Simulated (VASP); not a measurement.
# AlRh (Pm-3m) in VASP: further runs

The runs below take AlRh through single point, relaxation of cell and atoms, with PBEsol.

Program: VASP 6.6.1. These are calculated values, not measurements. Logs are shortened: lines on timing, memory, paths and dates and some standing lists are left out, and cuts for length are marked.

### Step 1. The cell of the first run

It takes space group Pm-3m (No. 221, cubic). The conventional cell has a = 2.972 Å, b = 2.972 Å, c = 2.972 Å, α = 90.00°, β = 90.00°, γ = 90.00°. Within 3.4 Å of Al (site symmetry m-3m) lie 8 Rh at 2.57 Å and 6 Al at 2.97 Å. Within 3.4 Å of Rh (site symmetry m-3m) lie 8 Al at 2.57 Å and 6 Rh at 2.97 Å.

### Step 2. Single point, PBEsol

INCAR reads:

```
ALGO = Normal ; EDIFF = 1E-7
ENCUT = 520 ; GGA = PS
ISIF = 2 ; ISMEAR = -1
LASPH = True ; LCHARG = True
LELF = True ; LREAL = False
LVHAR = True ; LWAVE = False
NBANDS = 16 ; NELM = 100
PREC = Accurate ; SIGMA = 0.1
```

KPOINTS reads:

```
k-points
0
Gamma
  14 14 14
```

POSCAR reads:

```
AlRh
1.0
    2.9723465269      0.0000000000      0.0000000000
    0.0000000000      2.9723465269      0.0000000000
    0.0000000000      0.0000000000      2.9723465269
Al Rh
1 1
Direct
    0.0000000000      0.0000000000      0.0000000000
    0.5000000000      0.5000000000      0.5000000000
```

Potentials or basis: VASP PAW PBE potentials, release 64 (Al, Rh_pv).

Started as:

```console
$ cat potpaw_PBE.64/Al/POTCAR potpaw_PBE.64/Rh_pv/POTCAR > POTCAR
$ mpirun -np 1 vasp_std > vasp.out
```

OUTCAR:

```text
EDIFF = 1E-7
   ENCUT = 520
   GGA = PS
   ISIF = 2
   ISMEAR = -1
   LASPH = True
   LREAL = False
   NELM = 100
   PREC = Accurate

 ion  position               nearest neighbor table
   1  0.000  0.000  0.000-   2 2.57   2 2.57   2 2.57   2 2.57   2 2.57   2 2.57   2 2.57   2 2.57

   2  0.500  0.500  0.500-   1 2.57   1 2.57   1 2.57   1 2.57   1 2.57   1 2.57   1 2.57   1 2.57

  LATTYP: Found a simple cubic cell.
 ALAT       =     2.9723465269

  Lattice vectors:

 A1 = (   2.9723465269,   0.0000000000,   0.0000000000)
 A2 = (   0.0000000000,   2.9723465269,   0.0000000000)
 A3 = (   0.0000000000,   0.0000000000,   2.9723465269)

Analysis of symmetry for initial positions (statically):
=====================================================================
 Subroutine PRICEL returns:
 Original cell was already a primitive cell.

 Routine SETGRP: Setting up the symmetry group for a
 simple cubic supercell.

 Subroutine GETGRP returns: Found 48 space group operations
 (whereof 48 operations were pure point group operations)
 out of a pool of 48 trial point group operations.

The static configuration has the point symmetry O_h .

Analysis of symmetry for dynamics (positions and initial velocities):
=====================================================================
 Subroutine PRICEL returns:
 Original cell was already a primitive cell.

 Routine SETGRP: Setting up the symmetry group for a
 simple cubic supercell.

 Subroutine GETGRP returns: Found 48 space group operations
 (whereof 48 operations were pure point group operations)
 out of a pool of 48 trial point group operations.

The dynamic configuration has the point symmetry O_h .

 Subroutine INISYM returns: Found 48 space group operations
 (whereof 48 operations are pure point group operations),
 and found     1 'primitive' translations

----------------------------------------------------------------------------------------

                                     Primitive cell

  volume of cell :      26.2602

  direct lattice vectors                    reciprocal lattice vectors
     2.972346527  0.000000000  0.000000000     0.336434528  0.000000000  0.000000000
     0.000000000  2.972346527  0.000000000     0.000000000  0.336434528  0.000000000
     0.000000000  0.000000000  2.972346527     0.000000000  0.000000000  0.336434528

  length of vectors
     2.972346527  2.972346527  2.972346527     0.336434528  0.336434528  0.336434528

  position of ions in fractional coordinates (direct lattice)
     0.000000000  0.000000000  0.000000000
     0.500000000  0.500000000  0.500000000

  ion indices of the primitive-cell ions
   primitive index   ion index
                 1           1
                 2           2

----------------------------------------------------------------------------------------

 KPOINTS: k-points

Automatic generation of k-mesh.
 Grid dimensions read from file:
 generate k-points for:   14   14   14

 Generating k-lattice:

  Cartesian coordinates                     Fractional coordinates (reciprocal lattice)
     0.024031038  0.000000000  0.000000000     0.071428571  0.000000000  0.000000000
     0.000000000  0.024031038  0.000000000     0.000000000  0.071428571  0.000000000
     0.000000000  0.000000000  0.024031038     0.000000000  0.000000000  0.071428571

  Length of vectors
     0.024031038  0.024031038  0.024031038

  Shift w.r.t. Gamma in fractional coordinates (k-lattice)
     0.000000000  0.000000000  0.000000000

 Subroutine IBZKPT returns following result:
 ===========================================

 Found    120 irreducible k-points:

 Following reciprocal coordinates:
            Coordinates               Weight
  0.000000  0.000000  0.000000      1.000000
  0.071429  0.000000  0.000000      6.000000
  0.142857  0.000000  0.000000      6.000000
  0.214286  0.000000  0.000000      6.000000
  0.285714  0.000000  0.000000      6.000000
  0.357143  0.000000  0.000000      6.000000
[... 16 lines left out ...]
  0.285714  0.214286  0.000000     24.000000
  0.357143  0.214286  0.000000     24.000000
 [... further k-points ...]
   k-points           NKPTS =    120   k-points in BZ     NKDIM =    120   number of bands    NBANDS=     16
   number of dos      NEDOS =    301   number of ions     NIONS =      2
   total plane-waves  NPLWV =  13824
   dimension x,y,z NGX =    24 NGY =   24 NGZ =   24
   dimension x,y,z NGXF=    48 NGYF=   48 NGZF=   48
   ions per type =               1   1
   NGX,Y,Z   is equivalent  to a cutoff of  13.42, 13.42, 13.42 a.u.
   NGXF,Y,Z  is equivalent  to a cutoff of  26.85, 26.85, 26.85 a.u.
 SYSTEM =  unknown system
   PREC   = accura    normal or accurate (medium, high low for compatibility)
   ISTART =      0    job   : 0-new  1-cont  2-samecut
   ICHARG =      2    charge: 1-file 2-atom 10-const
   ISPIN  =      1    spin polarized calculation?
   LNONCOLLINEAR =      F non collinear calculations
   LSORBIT =      F    spin-orbit coupling
   LASPH  =      T    aspherical Exc in radial PAW
   ENCUT  =  520.0 eV  38.22 Ry    6.18 a.u.   5.53  5.53  5.53*2*pi/ulx,y,z
   NELM   =    100;   NELMIN=  2; NELMDL= -5     # of ELM steps
   EDIFF  = 0.1E-06   stopping-criterion for ELM
   LREAL  =      F    real-space projection
   EDIFFG = 0.1E-05   stopping-criterion for IOM
   NSW    =      0    number of steps for IOM
   IBRION =     -1    ionic relax: 0-MD 1-quasi-New 2-CG
   NFREE  =      0    steps in history (QN), initial steepest desc. (CG)
   ISIF   =      2    stress and relaxation
   ISYM   =      2    0-nonsym 1-usesym 2-fastsym
   POTIM  = 0.5000    time-step for ionic-motion
   TEBEG  =    0.0;   TEEND  =   0.0 temperature during run
   PSTRESS=    0.0 pullay stress
   NELECT =      18.0000    total number of electrons
   NUPDOWN=      -1.0000    fix difference up-down
   EMIN   =  10.00;   EMAX   =-10.00  energy-range for DOS
   EFERMI =   0.00;   METHOD = LEGACY
   ISMEAR =    -1;   SIGMA  =   0.10  broadening in eV -4-tet -1-fermi 0-gaus
   EFERMI_NEDOS =   21; number of points for ismear=-14 and -15
   IALGO  =     38    algorithm
   IMIX   =      4    mixing-type and parameters
     AMIX     =   0.40;   BMIX     =  1.00
     AMIX_MAG =   1.60;   BMIX_MAG =  1.00
  volume/ion in A,a.u.               =      13.13        88.61
  Fermi-wavevector in a.u.,A,eV,Ry     =   1.443443  2.727711 28.348105  2.083527
  Thomas-Fermi vector in A             =   2.561850
   LORBIT       =      0    0 simple, 1 ext, 2 COOP (PROOUT), +10 PAW based schemes
   GGA     = PS    functional components
   LHFCALC =     F    Hartree Fock is set to
   AEXX    =    0.0000 exact exchange contribution
   IVDW    =     0    specifies the selected vdW correction
   LEPSILON=     F    determine dielectric tensor
   LRPA    =     F    only Hartree local field effects (RPA)
 non-spin polarized calculation
  energy-cutoff  :      520.00
  volume of cell :       26.26
 maximum number of plane-waves:       739
 NGX is ok and might be reduce to    24
   NGX = 11   NGY = 11   NGZ = 11

 number of electron      17.9999997 magnetization

 Free energy of the ion-electron system (eV)
  ---------------------------------------------------
  ext. energy  EPLUGINS =         0.00000000
  ---------------------------------------------------
  free energy    TOTEN  =       -14.41883113 eV

  energy without entropy =      -14.40083995  energy(sigma->0) =      -14.40983554

 E-fermi :  11.6189     XC(G=0): -12.7928

 val. band max:       11.5993081111   @ k =   0.5000   0.3571   0.0714
 cond. band min:      11.7334853406   @ k =   0.5000   0.2857   0.0000
 fundamental gap:      0.1341772296
 Fermi energy:        11.6189484607

 k-point     1 :       0.0000    0.0000    0.0000
  band No.  band energies     occupation
      1     -35.0648      2.00000
      2     -35.0648      2.00000
      3     -35.0648      2.00000
      4       0.7302      2.00000
      5       6.6062      2.00000
      6       6.6062      2.00000
[... 8 lines left out ...]
     15      25.5614      0.00000
     16      30.9324      0.00000

 k-point     2 :       0.0714    0.0000    0.0000
  band No.  band energies     occupation
      1     -35.0724      2.00000
      2     -35.0642      2.00000
      3     -35.0642      2.00000
      4       0.8277      2.00000
      5       6.6371      2.00000
      6       6.6408      2.00000
[... 8 lines left out ...]
     15      25.8769      0.00000
     16      30.3450      0.00000

 k-point     3 :       0.1429    0.0000    0.0000
  band No.  band energies     occupation
      1     -35.0938      2.00000
      2     -35.0624      2.00000
      3     -35.0624      2.00000
      4       1.1161      2.00000
      5       6.7211      2.00000
      6       6.7253      2.00000
[... 8 lines left out ...]
     15      26.8744      0.00000
     16      29.1420      0.00000

 k-point     4 :       0.2143    0.0000    0.0000
  band No.  band energies     occupation
      1     -35.1244      2.00000
      2     -35.0599      2.00000
      3     -35.0599      2.00000
      4       1.5833      2.00000
      5       6.7727      2.00000
      6       6.8579      2.00000
[... 8 lines left out ...]
     15      27.7672      0.00000
     16      27.7672      0.00000
[... 324 lines left out ...]
 k-point    22 :       0.2143    0.2143    0.0000
  band No.  band energies     occupation
      1     -35.1201      2.00000
      2     -35.1172      2.00000
      3     -35.0549      2.00000
      4       2.3686      2.00000
      5       6.8828      2.00000
      6       7.2306      2.00000
[... 8 lines left out ...]
     15      25.3479      0.00000
     16      27.0668      0.00000

 k-point    23 :       0.2857    0.2143    0.0000
  band No.  band energies     occupation
      1     -35.1521      2.00000
      2     -35.1153      2.00000
      3     -35.0520      2.00000
      4       2.9297      2.00000
      5       6.7405      2.00000
      6       7.4193      2.00000
[... 8 lines left out ...]
     15      26.0670      0.00000
     16      26.2988      0.00000

 k-point    24 :       0.3571    0.2143    0.0000
  band No.  band energies     occupation
      1     -35.1821      2.00000
      2     -35.1123      2.00000
      3     -35.0495      2.00000
      4       3.5869      2.00000
      5       6.3637      2.00000
      6       7.5746      2.00000
[... 8 lines left out ...]
     15      25.0289      0.00000
     16      26.9942      0.00000

 [... further k-points ...]

------------------------ aborting loop because EDIFF is reached ----------------------------------------

  FORCE on cell =-STRESS in cart. coord.  units (eV):
  Direction    XX          YY          ZZ          XY          YZ          ZX
  --------------------------------------------------------------------------------------
  -------------------------------------------------------------------------------------
  Total        0.0150179      0.0150179      0.0150179      0.0000000     -0.0000000      0.0000000
  in kB        0.9162640      0.9162640      0.9162640      0.0000000     -0.0000000      0.0000000
  external PRESSURE =       0.9162640 kB  Pullay stress =       0.0000000 kB

 VOLUME and BASIS-vectors are now :
 -----------------------------------------------------------------------------
  energy-cutoff  :      520.00
  volume of cell :       26.26
      direct lattice vectors                 reciprocal lattice vectors
     2.972346527  0.000000000  0.000000000     0.336434528  0.000000000  0.000000000
     0.000000000  2.972346527  0.000000000     0.000000000  0.336434528  0.000000000
     0.000000000  0.000000000  2.972346527     0.000000000  0.000000000  0.336434528

 POSITION                                       TOTAL-FORCE (eV/Angst)
 -----------------------------------------------------------------------------------
      0.00000      0.00000      0.00000         0.000000      0.000000      0.000000
      1.48617      1.48617      1.48617         0.000000      0.000000      0.000000
 -----------------------------------------------------------------------------------
    total drift:                                0.000000     -0.000000     -0.000000

  FREE ENERGIE OF THE ION-ELECTRON SYSTEM (eV)
  ---------------------------------------------------
  free  energy   TOTEN  =       -14.4188311334 eV

  energy  without entropy=      -14.4008399489  energy(sigma->0) =      -14.40983554
```

Wall time 23 s (1 thread of Intel Xeon Platinum 8488C (Sapphire Rapids), shared host); peak memory 0.17 GiB.

Results:

```
Free energy            : -14.4188 eV
Pressure               : 0.1 GPa
Band gap on the k mesh : zero (bands 9 and 10 overlap by 2.54 eV)
```

Caveat: the PAW data sets were made with another functional, which shifts forces and pressure a little.

### Step 3. Single point, PBEsol

INCAR reads:

```
SYSTEM = AlRh
  ALGO = Normal
  EDIFF = 1E-7
  ENCUT = 520
  GGA = PS
  ISIF = 2
  ISMEAR = -1
  LASPH = .TRUE.
  LCHARG = .FALSE.
  LREAL = .FALSE.
  LWAVE = .FALSE.
  NBANDS = 16
  NELM = 80
  PREC = Accurate
  SIGMA = 0.1
```

KPOINTS reads:

```
k-points
0
G
  14 14 14
  0 0 0
```

POSCAR reads:

```
AlRh
1.0
    2.9723457360      0.0000000000      0.0000000000
    0.0000000000      2.9723457360      0.0000000000
    0.0000000000      0.0000000000      2.9723457360
Al Rh
1 1
Direct
    0.0000000000      0.0000000000      0.0000000000
    0.5000000000      0.5000000000      0.5000000000
```

Potentials or basis: VASP PAW PBE potentials, release 64 (Al, Rh_pv).

Started as:

```console
$ cat potpaw_PBE.64/Al/POTCAR potpaw_PBE.64/Rh_pv/POTCAR > POTCAR
$ mpirun -np 1 vasp_std > vasp.out
```

It took 22 s on 1 thread of Intel Xeon Platinum 8488C (Sapphire Rapids), shared host; peak memory 0.17 GiB.

It converged, with:

```
Free energy            : -14.4188 eV
Pressure               : 0.1 GPa
Band gap on the k mesh : zero (bands 9 and 10 overlap by 2.54 eV)
```

Levels at points of the mesh, in eV from the Fermi level:
```csv
k point,band 5,band 6,band 7,band 8,band 9,band 10,band 11,band 12,band 13,band 14
"(0.00, 0.00, 0.00)",-5.01,-5.01,-1.70,-1.70,-1.70,5.07,5.07,5.07,9.62,9.62
"(0.50, 0.00, 0.00)",-6.66,-4.31,-3.22,-3.22,-1.49,0.31,6.66,9.98,9.98,11.51
"(0.50, 0.50, 0.00)",-4.54,-2.86,-2.86,-2.55,-2.55,-0.52,3.49,4.48,9.91,13.70
"(0.50, 0.50, 0.50)",-5.93,-5.93,-0.45,-0.45,1.82,2.84,2.84,2.84,6.80,6.80
```

Caveat: the PAW data sets were made with another functional, which shifts forces and pressure a little.

### Step 4. Relaxation of cell and atoms, PBEsol

This run uses another cell than the first one, of 13.20 Å³/atom.

INCAR reads:

```
PREC = Accurate
ENCUT = 600
EDIFF = 1E-6
ISMEAR = -1
SIGMA = 0.1
LREAL = F
LASPH = T
NELM = 60
ALGO = Normal
ISIF = 3
LWAVE = F
LCHARG = F
GGA = PS
IBRION = 2
NSW = 100
EDIFFG = -0.002
```

KPOINTS reads:

```
Automatic mesh
0
Gamma
  14 14 14
```

POSCAR reads:

```
AlRh
1.0
    2.9773224700      0.0000000000      0.0000000000
    0.0000000000      2.9773224700      0.0000000000
    0.0000000000      0.0000000000      2.9773224700
Al Rh
1 1
Direct
    0.0000000000      0.0000000000      0.0000000000
    0.5000000000      0.5000000000      0.5000000000
```

Potentials or basis: VASP PAW PBE potentials, release 64 (Al, Rh_pv).

Started as:

```console
$ cat potpaw_PBE.64/Al/POTCAR potpaw_PBE.64/Rh_pv/POTCAR > POTCAR
$ mpirun -np 1 vasp_std > vasp.out
```

OUTCAR:

```text
PREC = Accurate
   ENCUT = 600
   EDIFF = 1E-6
   ISMEAR = -1
   LREAL = F
   LASPH = T
   NELM = 60
   ISIF = 3
   GGA = PS
   IBRION = 2
   NSW = 100
   EDIFFG = -0.002

 ion  position               nearest neighbor table
   1  0.000  0.000  0.000-   2 2.58   2 2.58   2 2.58   2 2.58   2 2.58   2 2.58   2 2.58   2 2.58

   2  0.500  0.500  0.500-   1 2.58   1 2.58   1 2.58   1 2.58   1 2.58   1 2.58   1 2.58   1 2.58

  LATTYP: Found a simple cubic cell.
 ALAT       =     2.9773224700

  Lattice vectors:

 A1 = (   2.9773224700,   0.0000000000,   0.0000000000)
 A2 = (   0.0000000000,   2.9773224700,   0.0000000000)
 A3 = (   0.0000000000,   0.0000000000,   2.9773224700)

Analysis of symmetry for initial positions (statically):
=====================================================================
 Subroutine PRICEL returns:
 Original cell was already a primitive cell.
[... 340 lines left out ...]
      7       9.9156      2.00000
      8       9.9156      2.00000
      9       9.9156      2.00000
     10      16.6830      0.00000
     11      16.6830      0.00000
     12      16.6830      0.00000
     13      21.2377      0.00000
[... 354 lines left out ...]
  band No.  band energies     occupation
      1     -35.1864      2.00000
      2     -35.1167      2.00000
      3     -35.0538      2.00000
      4       3.5838      2.00000
      5       6.3606      2.00000
      6       7.5713      2.00000
      7       8.4450      2.00000
      8       8.7504      2.00000
      9       9.4768      2.00000
     10      12.5181      0.00024
     11      16.5006      0.00000
     12      19.4611      0.00000
     13      21.0699      0.00000

 [... further k-points ...]

------------------------ aborting loop because EDIFF is reached ----------------------------------------

  FORCE on cell =-STRESS in cart. coord.  units (eV):
  Direction    XX          YY          ZZ          XY          YZ          ZX
  --------------------------------------------------------------------------------------
  -------------------------------------------------------------------------------------
  Total       -0.0026953     -0.0026953     -0.0026953     -0.0000000     -0.0000000      0.0000000
  in kB       -0.1643970     -0.1643970     -0.1643970     -0.0000000     -0.0000000      0.0000000
  external PRESSURE =      -0.1643970 kB  Pullay stress =       0.0000000 kB
[... 17 lines left out ...]
  FREE ENERGIE OF THE ION-ELECTRON SYSTEM (eV)
  ---------------------------------------------------
  free  energy   TOTEN  =       -14.4190925217 eV

  energy  without entropy=      -14.4010855903  energy(sigma->0) =      -14.41008906

 reached required accuracy - stopping structural energy minimisation
```

OSZICAR:

```text
N       E                     dE             d eps       ncg     rms          rms(c)
DAV:   1     0.140363559569E+03    0.14036E+03   -0.11642E+04  3144   0.154E+03
DAV:   2    -0.124045456052E+02   -0.15277E+03   -0.14715E+03  3290   0.385E+02
DAV:   3    -0.150484413899E+02   -0.26439E+01   -0.26171E+01  3866   0.538E+01
[... 30 lines left out ...]
DAV:   3    -0.144190928075E+02    0.27750E-05   -0.71424E-06  3200   0.340E-02    0.240E-03
DAV:   4    -0.144190925233E+02    0.28425E-06   -0.32148E-07  1610   0.437E-03
   4 F= -.14419093E+02 E0= -.14410089E+02  d E =-.413907E-03
       N       E                     dE             d eps       ncg     rms          rms(c)
DAV:   1    -0.144190925721E+02    0.23537E-06   -0.31911E-07  1590   0.821E-03    0.140E-03
DAV:   2    -0.144190925217E+02    0.50458E-07   -0.13827E-07  1590   0.492E-03
   5 F= -.14419093E+02 E0= -.14410089E+02  d E =0.158661E-08
```

It took 46 s on 1 thread of Intel Xeon Platinum 8488C (Sapphire Rapids), shared host; peak memory 0.18 GiB.

Results:

* Free energy: -14.4191 eV
* Relaxed volume: 13.13 Å³/atom
* Relaxed cell: a = 2.973 Å, b = 2.973 Å, c = 2.973 Å, α = 90.00°, β = 90.00°, γ = 90.00°
* Space group after relaxing (to 0.1 Å): Pm-3m (No. 221)
* Energy gained by relaxing: 0.2 meV/atom
* Ionic steps: 5
* Pressure after relaxing: 0.0 GPa
* Band gap on the k mesh: zero (bands 9 and 10 overlap by 2.54 eV)

Step by step:
```
step  energy change (eV)  largest force (eV/Å)  pressure (GPa)  volume (Å³)
   1              0.0000                0.0000           -1.01        26.39
   2              0.0005                0.0000            1.56        26.07
   3             -0.0004                0.0000            0.04        26.26
   4             -0.0004                0.0000           -0.03        26.27
   5             -0.0004                0.0000           -0.02        26.27
```

Final structure:
```cif
data_structure
_symmetry_space_group_name_H-M 'P 1'
_symmetry_Int_Tables_number 1
_cell_length_a 2.9726
_cell_length_b 2.9726
_cell_length_c 2.9726
_cell_angle_alpha 90.000
_cell_angle_beta 90.000
_cell_angle_gamma 90.000
_cell_volume 26.27
loop_
_atom_site_label
_atom_site_type_symbol
_atom_site_fract_x
_atom_site_fract_y
_atom_site_fract_z
_atom_site_occupancy
Al1 Al 0.00000 0.00000 0.00000 1
Rh1 Rh 0.50000 0.50000 0.50000 1
```

Caveat: the PAW data sets were made with another functional, which shifts forces and pressure a little.
